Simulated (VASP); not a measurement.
# Zr8CuO16 (a cell with a defect) in VASP: single point with PBE

Aim: the single point of Zr8CuO16 (a cell with a defect) with PBE.

Everything below comes from runs of VASP 6.6.1. Logs are shortened: lines on timing, memory, paths and dates and some standing lists are left out, and cuts for length are marked.

## (1) The cell of the first run

The cell holds a defect, 25 atoms: a = 7.242 Å, b = 7.242 Å, c = 7.357 Å, α = 119.48°, β = 119.48°, γ = 90.00°.

## (2) Single point, PBE, collinear spin

INCAR reads:

```
SYSTEM = Zr8CuO16
PREC = Accurate ; ENCUT = 520
EDIFF = 1E-6 ; ISMEAR = 0
SIGMA = 0.02 ; LREAL = .FALSE.
LASPH = .TRUE. ; NELM = 200
ALGO = Normal ; ISIF = 2
LWAVE = .FALSE. ; LCHARG = .TRUE.
ISPIN = 2 ; MAGMOM = 0 0 0 0 0 0 -0.11 0 0 0 0 0 0 0 0 0 0 0 0 0 0 0 0 0 0
LORBIT = 11 ; LMAXMIX = 4
GGA = PE ; LVHAR = .TRUE.
NBANDS = 124 ; GGA_COMPAT = .FALSE.
KPAR = 2 ; NCORE = 2
```

KPOINTS reads:

```
Automatic mesh
0
G
  2 2 2
  0 0 0
```

POSCAR reads:

```
Zr8CuO16
1.0
    0.0000000000     -7.2420009765      0.0000000000
    7.2420009765      0.0000000000      0.0000000000
   -3.6210004882      3.6210004882      5.2824377990
Zr O Cu
8 16 1
Direct
    0.4919762910      0.4979442549     -0.0122856156
    1.0098284983      0.5106939343      0.0119342626
    0.5091496656      0.0156863242      0.0169664090
    0.9787374594     -0.0148118405     -0.0336002063
    0.5038701823      0.5160938758      0.4781472298
   -0.0038374378      0.5200988352      0.5181060533
    0.5055479026      0.0113264834      0.5249669008
   -0.0040173616      0.0009659296      0.4826108886
    0.3993479428      0.6593688964      0.2833587554
    0.9505774523      0.6595123162      0.3283663842
    0.4657707566      0.1666757955      0.3343615329
    0.8930835826      0.1605945900      0.2864512669
    0.6780389823      0.3725724397      0.8407888874
    0.1426051312      0.3891303673      0.7930660349
    0.6416302528      0.8829398033      0.7836010868
    0.1685440258      0.8705712717      0.8339833175
    0.8452609577      0.5917600253      0.7094756517
    0.3496792889      0.5801586834      0.6781473131
    0.8490141101      0.0563507262      0.6757516389
    0.3469990197      0.0643993616      0.7176489614
    0.1289110586      0.3288410233      0.1730411289
    0.6134932499      0.3744659416      0.2139336123
    0.1025638271      0.8575372133      0.1989931619
    0.6277145663      0.8311427355      0.1734284501
    0.2481198079      0.2513343891      0.4648830887
```

Potentials or basis: VASP PAW PBE potentials, release 64 (Zr_sv, O, Cu).

The run is started by

```sh
$ cat potpaw_PBE.64/Zr_sv/POTCAR potpaw_PBE.64/O/POTCAR potpaw_PBE.64/Cu/POTCAR > POTCAR
$ mpirun -np 4 vasp_std > vasp.out
```

OUTCAR:

```text
SYSTEM = Zr8CuO16
   PREC = Accurate
   ENCUT = 520
   EDIFF = 1E-6
   ISMEAR = 0
   LREAL = .FALSE.
   LASPH = .TRUE.
   NELM = 200
   ISIF = 2
   ISPIN = 2
   LORBIT = 11
   GGA = PE

 ion  position               nearest neighbor table
   1  0.492  0.498  0.988-  24 2.02  13 2.07  22 2.09  14 2.10   9 2.34  18 2.37  20 2.59  10 2.76
                            25 2.77   5 3.50   7 3.54   2 3.58   3 3.60   6 3.63   3 3.65   8 3.66
   2  0.010  0.511  0.012-  13 2.04  23 2.08  21 2.10  14 2.10  10 2.30  17 2.32   9 2.33  19 2.73
                             5 3.52   1 3.58   8 3.58   4 3.61   6 3.62   4 3.65   1 3.66   7 3.67
   3  0.509  0.016  0.017-  16 2.08  24 2.10  20 2.14  22 2.15  15 2.19  11 2.23  12 2.30  18 2.63
                             8 3.56   5 3.56   7 3.59   4 3.59   1 3.60   1 3.65   6 3.65   4 3.67
   4  0.979  0.985  0.966-  16 2.01  15 2.03  21 2.08  23 2.15  19 2.20  17 2.35  12 2.46  25 2.64
                            11 2.93   6 3.42   7 3.46   5 3.48   3 3.59   2 3.61   2 3.65   3 3.67
   5  0.504  0.516  0.478-   9 2.02  17 2.06  18 2.14  11 2.16  22 2.24  15 2.24  21 2.29  25 2.60
                             6 3.43   7 3.43   4 3.48   1 3.50   2 3.52   3 3.56   3 3.81   6 3.83
   6  0.996  0.520  0.518-  10 2.00  17 2.06  12 2.15  18 2.16  16 2.18  22 2.32  14 2.43  25 2.69
                            21 2.87   4 3.42   5 3.43   8 3.62   2 3.62   1 3.63   8 3.64   3 3.65
   7  0.506  0.011  0.525-   9 2.11  19 2.11  11 2.11  20 2.13  13 2.23  15 2.31  23 2.45  25 2.58
                            24 2.85   5 3.43   4 3.46   1 3.54   8 3.54   3 3.59   2 3.67   2 3.69
   8  0.996  0.001  0.483-  19 2.06  10 2.09  20 2.13  12 2.13  24 2.25  23 2.34  14 2.35  25 2.67
                            16 2.89   7 3.54   3 3.56   2 3.58   6 3.62   6 3.64   1 3.66   4 3.68
   9  0.399  0.659  0.283-   5 2.02   7 2.11   2 2.33   1 2.34
  10  0.951  0.660  0.328-   6 2.00   8 2.09   2 2.30   1 2.76
  11  0.466  0.167  0.334-   7 2.11   5 2.16  25 2.17   3 2.23   4 2.93
  12  0.893  0.161  0.286-   8 2.13  25 2.14   6 2.15   3 2.30   4 2.46
  13  0.678  0.373  0.841-   2 2.04   1 2.07   7 2.23
  14  0.143  0.389  0.793-   1 2.10   2 2.10   8 2.35   6 2.43
  15  0.642  0.883  0.784-   4 2.03   3 2.19   5 2.24   7 2.31
  16  0.169  0.871  0.834-   4 2.01   3 2.08   6 2.18   8 2.89
  17  0.845  0.592  0.709-   6 2.06   5 2.06   2 2.32   4 2.35
  18  0.350  0.580  0.678-  25 1.96   5 2.14   6 2.16   1 2.37   3 2.63
  19  0.849  0.056  0.676-   8 2.06   7 2.11   4 2.20   2 2.73
  20  0.347  0.064  0.718-   7 2.13   8 2.13   3 2.14   1 2.59
  21  0.129  0.329  0.173-   4 2.08   2 2.10  25 2.24   5 2.29   6 2.87
  22  0.613  0.374  0.214-   1 2.09   3 2.15   5 2.24   6 2.32
  23  0.103  0.858  0.199-   2 2.08   4 2.15   8 2.34  25 2.36   7 2.45
  24  0.628  0.831  0.173-   1 2.02   3 2.10   8 2.25   7 2.85
  25  0.248  0.251  0.465-  18 1.96  12 2.14  11 2.17  21 2.24  23 2.36   7 2.58   5 2.60   4 2.64
                             8 2.67   6 2.69   1 2.77

  LATTYP: Found a body centered tetragonal cell.
 ALAT       =     7.2420009765
 C/A-ratio  =     1.4588337715

  Lattice vectors:

 A1 = (  -3.6210004883,  -3.6210004882,  -5.2824377990)
 A2 = (   3.6210004882,   3.6210004883,  -5.2824377990)
 A3 = (   3.6210004883,  -3.6210004883,   5.2824377990)

Analysis of symmetry for initial positions (statically):
=====================================================================
 Subroutine PRICEL returns:
 Original cell was already a primitive cell.

 Routine SETGRP: Setting up the symmetry group for a
 body centered tetragonal supercell.

 Subroutine GETGRP returns: Found  1 space group operations
 (whereof  1 operations were pure point group operations)
 out of a pool of 16 trial point group operations.

The static configuration has the point symmetry C_1 .

Analysis of symmetry for dynamics (positions and initial velocities):
=====================================================================
 Subroutine PRICEL returns:
 Original cell was already a primitive cell.

 Routine SETGRP: Setting up the symmetry group for a
 body centered tetragonal supercell.

 Subroutine GETGRP returns: Found  1 space group operations
 (whereof  1 operations were pure point group operations)
 out of a pool of 16 trial point group operations.

The dynamic configuration has the point symmetry C_1 .

Analysis of structural, dynamic, and magnetic symmetry:
=====================================================================
 Subroutine PRICEL returns:
 Original cell was already a primitive cell.

 Routine SETGRP: Setting up the symmetry group for a
 body centered tetragonal supercell.

 Subroutine GETGRP returns: Found  1 space group operations
 (whereof  1 operations were pure point group operations)
 out of a pool of 16 trial point group operations.

The overall configuration has the point symmetry C_1 .

 Subroutine INISYM returns: Found  1 space group operations
 (whereof  1 operations are pure point group operations),
 and found     1 'primitive' translations

----------------------------------------------------------------------------------------

                                     Primitive cell

  volume of cell :     277.0458

  direct lattice vectors                    reciprocal lattice vectors
     0.000000000 -7.242000976  0.000000000     0.000000000 -0.138083384  0.094653268
     7.242000976  0.000000000  0.000000000     0.138083384  0.000000000  0.094653268
    -3.621000488  3.621000488  5.282437799     0.000000000  0.000000000  0.189306536
[... 103 lines left out ...]
 SYSTEM =  Zr8CuO16
   PREC   = accura    normal or accurate (medium, high low for compatibility)
   ISTART =      0    job   : 0-new  1-cont  2-samecut
   ICHARG =      2    charge: 1-file 2-atom 10-const
   ISPIN  =      2    spin polarized calculation?
   LNONCOLLINEAR =      F non collinear calculations
   LSORBIT =      F    spin-orbit coupling
   LASPH  =      T    aspherical Exc in radial PAW
   ENCUT  =  520.0 eV  38.22 Ry    6.18 a.u.  13.47 13.47 13.68*2*pi/ulx,y,z
   NELM   =    200;   NELMIN=  2; NELMDL= -5     # of ELM steps
   EDIFF  = 0.1E-05   stopping-criterion for ELM
   LREAL  =      F    real-space projection
   EDIFFG = 0.1E-04   stopping-criterion for IOM
   NSW    =      0    number of steps for IOM
   IBRION =     -1    ionic relax: 0-MD 1-quasi-New 2-CG
   NFREE  =      0    steps in history (QN), initial steepest desc. (CG)
   ISIF   =      2    stress and relaxation
   ISYM   =      2    0-nonsym 1-usesym 2-fastsym
   POTIM  = 0.5000    time-step for ionic-motion
   TEBEG  =    0.0;   TEEND  =   0.0 temperature during run
   PSTRESS=    0.0 pullay stress
   NELECT =     203.0000    total number of electrons
   NUPDOWN=      -1.0000    fix difference up-down
   EMIN   =  10.00;   EMAX   =-10.00  energy-range for DOS
   EFERMI =   0.00;   METHOD = LEGACY
   ISMEAR =     0;   SIGMA  =   0.02  broadening in eV -4-tet -1-fermi 0-gaus
   EFERMI_NEDOS =   21; number of points for ismear=-14 and -15
   IALGO  =     38    algorithm
   IMIX   =      4    mixing-type and parameters
     AMIX     =   0.40;   BMIX     =  1.00
     AMIX_MAG =   1.60;   BMIX_MAG =  1.00
  volume/ion in A,a.u.               =      11.08        74.78
  Fermi-wavevector in a.u.,A,eV,Ry     =   1.475898  2.789043 29.637227  2.178275
  Thomas-Fermi vector in A             =   2.590491
   LORBIT       =     11    0 simple, 1 ext, 2 COOP (PROOUT), +10 PAW based schemes
   GGA     = PE    functional components
   LHFCALC =     F    Hartree Fock is set to
   AEXX    =    0.0000 exact exchange contribution
   IVDW    =     0    specifies the selected vdW correction
   LEPSILON=     F    determine dielectric tensor
   LRPA    =     F    only Hartree local field effects (RPA)
 spin polarized calculation
 Gauss-broadening in eV      SIGMA  =   0.02
  energy-cutoff  :      520.00
  volume of cell :      277.05
 maximum number of plane-waves:      7479
 NGX is ok and might be reduce to    54
   NGX = 27   NGY = 27   NGZ = 27

 number of electron     202.9999994 magnetization      -0.2490950

 Free energy of the ion-electron system (eV)
  ---------------------------------------------------
  ext. energy  EPLUGINS =         0.00000000
  ---------------------------------------------------
  free energy    TOTEN  =      -227.93323726 eV

  energy without entropy =     -227.93219384  energy(sigma->0) =     -227.93271555

 E-fermi :   9.9733     XC(G=0): -11.7872

 val. band max:        9.9617228589   @ k =   0.5000   0.0000   0.5000
 cond. band min:       9.9849796918   @ k =   0.5000   0.5000   0.0000
 fundamental gap:      0.0232568329
 Fermi energy:         9.9733317364

 spin component 1

 k-point     1 :       0.0000    0.0000    0.0000
  band No.  band energies     occupation
      1     -40.8959      1.00000
      2     -40.8729      1.00000
      3     -40.8394      1.00000
      4     -40.7977      1.00000
      5     -40.7244      1.00000
      6     -40.6763      1.00000
[... 917 lines left out ...]
    112      11.8428      0.00000
    113      11.9182      0.00000
 Fermi energy:         9.9733317364

 spin component 2

 k-point     1 :       0.0000    0.0000    0.0000
  band No.  band energies     occupation
      1     -40.8976      1.00000
      2     -40.8742      1.00000
      3     -40.8464      1.00000
      4     -40.8048      1.00000
      5     -40.7310      1.00000
      6     -40.6929      1.00000
[... 917 lines left out ...]
    112      11.8314      0.00000
    113      11.8841      0.00000
 [bands above 113 left out]

------------------------ aborting loop because EDIFF is reached ----------------------------------------

  FORCE on cell =-STRESS in cart. coord.  units (eV):
  Direction    XX          YY          ZZ          XY          YZ          ZX
  --------------------------------------------------------------------------------------
  -------------------------------------------------------------------------------------
  Total       18.0634776     17.3148022     15.6589120      0.3258663     -0.6527703     -1.5393932
  in kB      104.4624959    100.1328474     90.5567057      1.8845104     -3.7750212     -8.9024304
  external PRESSURE =      98.3840163 kB  Pullay stress =       0.0000000 kB

 VOLUME and BASIS-vectors are now :
 -----------------------------------------------------------------------------
  energy-cutoff  :      520.00
  volume of cell :      277.05
      direct lattice vectors                 reciprocal lattice vectors
     0.000000000 -7.242000976  0.000000000     0.000000000 -0.138083384  0.094653268
     7.242000976  0.000000000  0.000000000     0.138083384  0.000000000  0.094653268
    -3.621000488  3.621000488  5.282437799     0.000000000  0.000000000  0.189306536

 POSITION                                       TOTAL-FORCE (eV/Angst)
 -----------------------------------------------------------------------------------
      0.02960      0.01362      5.21754        -0.006754      0.000112     -0.003047
      3.65523     -0.02796      0.06304         0.112864      0.038625      0.053764
      0.05216     -3.62583      0.08962         0.047342      0.030415      0.044632
      3.63540     -3.58868      5.10495        -0.020609      0.067357     -0.036706
      2.00618     -1.91766      2.52578         0.074142      0.042927     -0.024791
      1.89049     -5.33815      2.73686         0.042477      0.031269      0.046162
[... 17 lines left out ...]
      5.39115     -3.91792      0.91613         0.010289     -0.122509      0.019030
      0.13682     -0.11354      2.45572        -0.055709      0.017492     -0.084261
 -----------------------------------------------------------------------------------
    total drift:                               -0.000428     -0.000115     -0.000028

  FREE ENERGIE OF THE ION-ELECTRON SYSTEM (eV)
  ---------------------------------------------------
  free  energy   TOTEN  =      -227.9332372640 eV

  energy  without entropy=     -227.9321938385  energy(sigma->0) =     -227.93271555

 total charge

# of ion       s       p       d       tot
------------------------------------------
    1        2.180   6.045   1.458   9.682
    2        2.176   6.048   1.399   9.624
    3        2.175   6.051   1.373   9.599
    4        2.189   6.059   1.483   9.731
    5        2.185   6.059   1.454   9.698
    6        2.183   6.055   1.445   9.682
[... 17 lines left out ...]
   24        1.568   3.530   0.000   5.098
   25        0.445   0.402   9.337  10.184
--------------------------------------------------
tot         42.940 105.244  20.830 169.014

 magnetization (x)

# of ion       s       p       d       tot
------------------------------------------
    1       -0.000  -0.000  -0.025  -0.025
    2       -0.000  -0.000  -0.011  -0.011
    3       -0.000  -0.001  -0.010  -0.011
    4       -0.000  -0.000  -0.010  -0.010
    5        0.000  -0.000  -0.001  -0.001
    6       -0.000  -0.000  -0.002  -0.002
[... 17 lines left out ...]
   24        0.000   0.000   0.000   0.000
   25       -0.023  -0.010  -0.002  -0.035
--------------------------------------------------
tot         -0.027  -0.050  -0.120  -0.197
```

Run time: 10 min. Hardware: 4 MPI ranks of AMD EPYC 7R43 (Zen 3), shared host; peak memory 0.42 GiB.

Results:

```yaml
Free_energy: -227.9332 eV
Pressure: 9.8 GPa
Largest_force: 0.171 eV/Å
Net_moment: -0.25 μB per cell
Site_moments: Zr -0.03, -0.01, -0.00, -0.04, -0.02 (each value once); O +0.00, -0.00, -0.01 (each value once); Cu -0.04 μB
Valence_electrons_inside_the_program's_atomic_spheres: Zr 9.68, 9.62, 9.60, 9.73, 9.70, 9.67, 9.65 (each value once); O 5.11, 5.10, 5.07, 5.08, 5.12, 5.09 (each value once); Cu 10.18
```

Forces on the atoms (eV/Å):
```
Zr  -0.007  0.000 -0.003
Zr   0.113  0.039  0.054
Zr   0.047  0.030  0.045
Zr  -0.021  0.067 -0.037
Zr   0.074  0.043 -0.025
Zr   0.042  0.031  0.046
Zr  -0.007  0.035  0.044
Zr  -0.067  0.080 -0.043
O    0.050 -0.027 -0.058
O   -0.015 -0.077  0.066
O   -0.039 -0.058  0.103
O    0.041 -0.126 -0.027
O   -0.142 -0.015  0.029
O    0.005  0.054 -0.084
O   -0.016  0.046 -0.075
O   -0.113  0.057  0.058
O   -0.016  0.061  0.051
O   -0.026  0.014 -0.028
O   -0.038  0.007 -0.048
O    0.036  0.071 -0.070
O   -0.022 -0.125 -0.024
O    0.034 -0.016  0.018
O    0.130 -0.084  0.073
O    0.010 -0.123  0.019
Cu  -0.056  0.017 -0.084
```

Levels at points of the mesh, in eV from the Fermi level:
Spin up:
| k point | band 99 | band 100 | band 101 | band 102 | band 103 | band 104 |
| --- | --- | --- | --- | --- | --- | --- |
| (0.00, 0.00, 0.00) | -3.16 | -2.92 | -2.49 | -0.04 | 0.53 | 0.80 |
| (0.50, 0.00, 0.00) | -3.23 | -2.96 | -2.53 | -0.04 | 0.71 | 0.96 |
| (0.00, 0.50, 0.50) | -3.21 | -3.01 | -2.52 | 0.21 | 0.80 | 0.99 |
| (0.50, 0.00, 0.50) | -3.22 | -2.96 | -2.54 | -0.01 | 0.70 | 1.01 |
| (0.00, 0.50, 0.00) | -3.21 | -2.94 | -2.59 | 0.15 | 0.91 | 1.02 |
| (0.50, 0.50, 0.00) | -3.23 | -2.88 | -2.52 | 0.01 | 0.74 | 1.05 |
| (0.50, 0.50, 0.50) | -3.26 | -2.92 | -2.50 | 0.15 | 0.79 | 1.10 |
| (0.00, 0.00, 0.50) | -3.14 | -2.93 | -2.51 | 0.04 | 0.77 | 0.92 |
Spin down:
```
           k point  band 100  band 101  band 102  band 103  band 104  band 105
(0.00, 0.00, 0.00)     -2.95     -2.51     -0.13      0.51      0.78      0.86
(0.50, 0.00, 0.00)     -2.98     -2.55     -0.13      0.70      0.93      1.20
(0.00, 0.50, 0.50)     -3.03     -2.54      0.12      0.78      0.97      1.01
(0.50, 0.00, 0.50)     -2.98     -2.56     -0.10      0.69      0.98      1.15
(0.00, 0.50, 0.00)     -2.96     -2.61      0.06      0.89      1.00      1.04
(0.50, 0.50, 0.00)     -2.90     -2.54     -0.08      0.73      1.03      1.08
(0.50, 0.50, 0.50)     -2.94     -2.51      0.06      0.77      1.09      1.13
(0.00, 0.00, 0.50)     -2.95     -2.53     -0.05      0.75      0.91      1.00
```

Caveat: the k points lie up to 0.53 Å⁻¹ apart; semilocal functionals often make such compounds metallic where correlation or magnetic order opens a gap, which also shifts bond lengths.
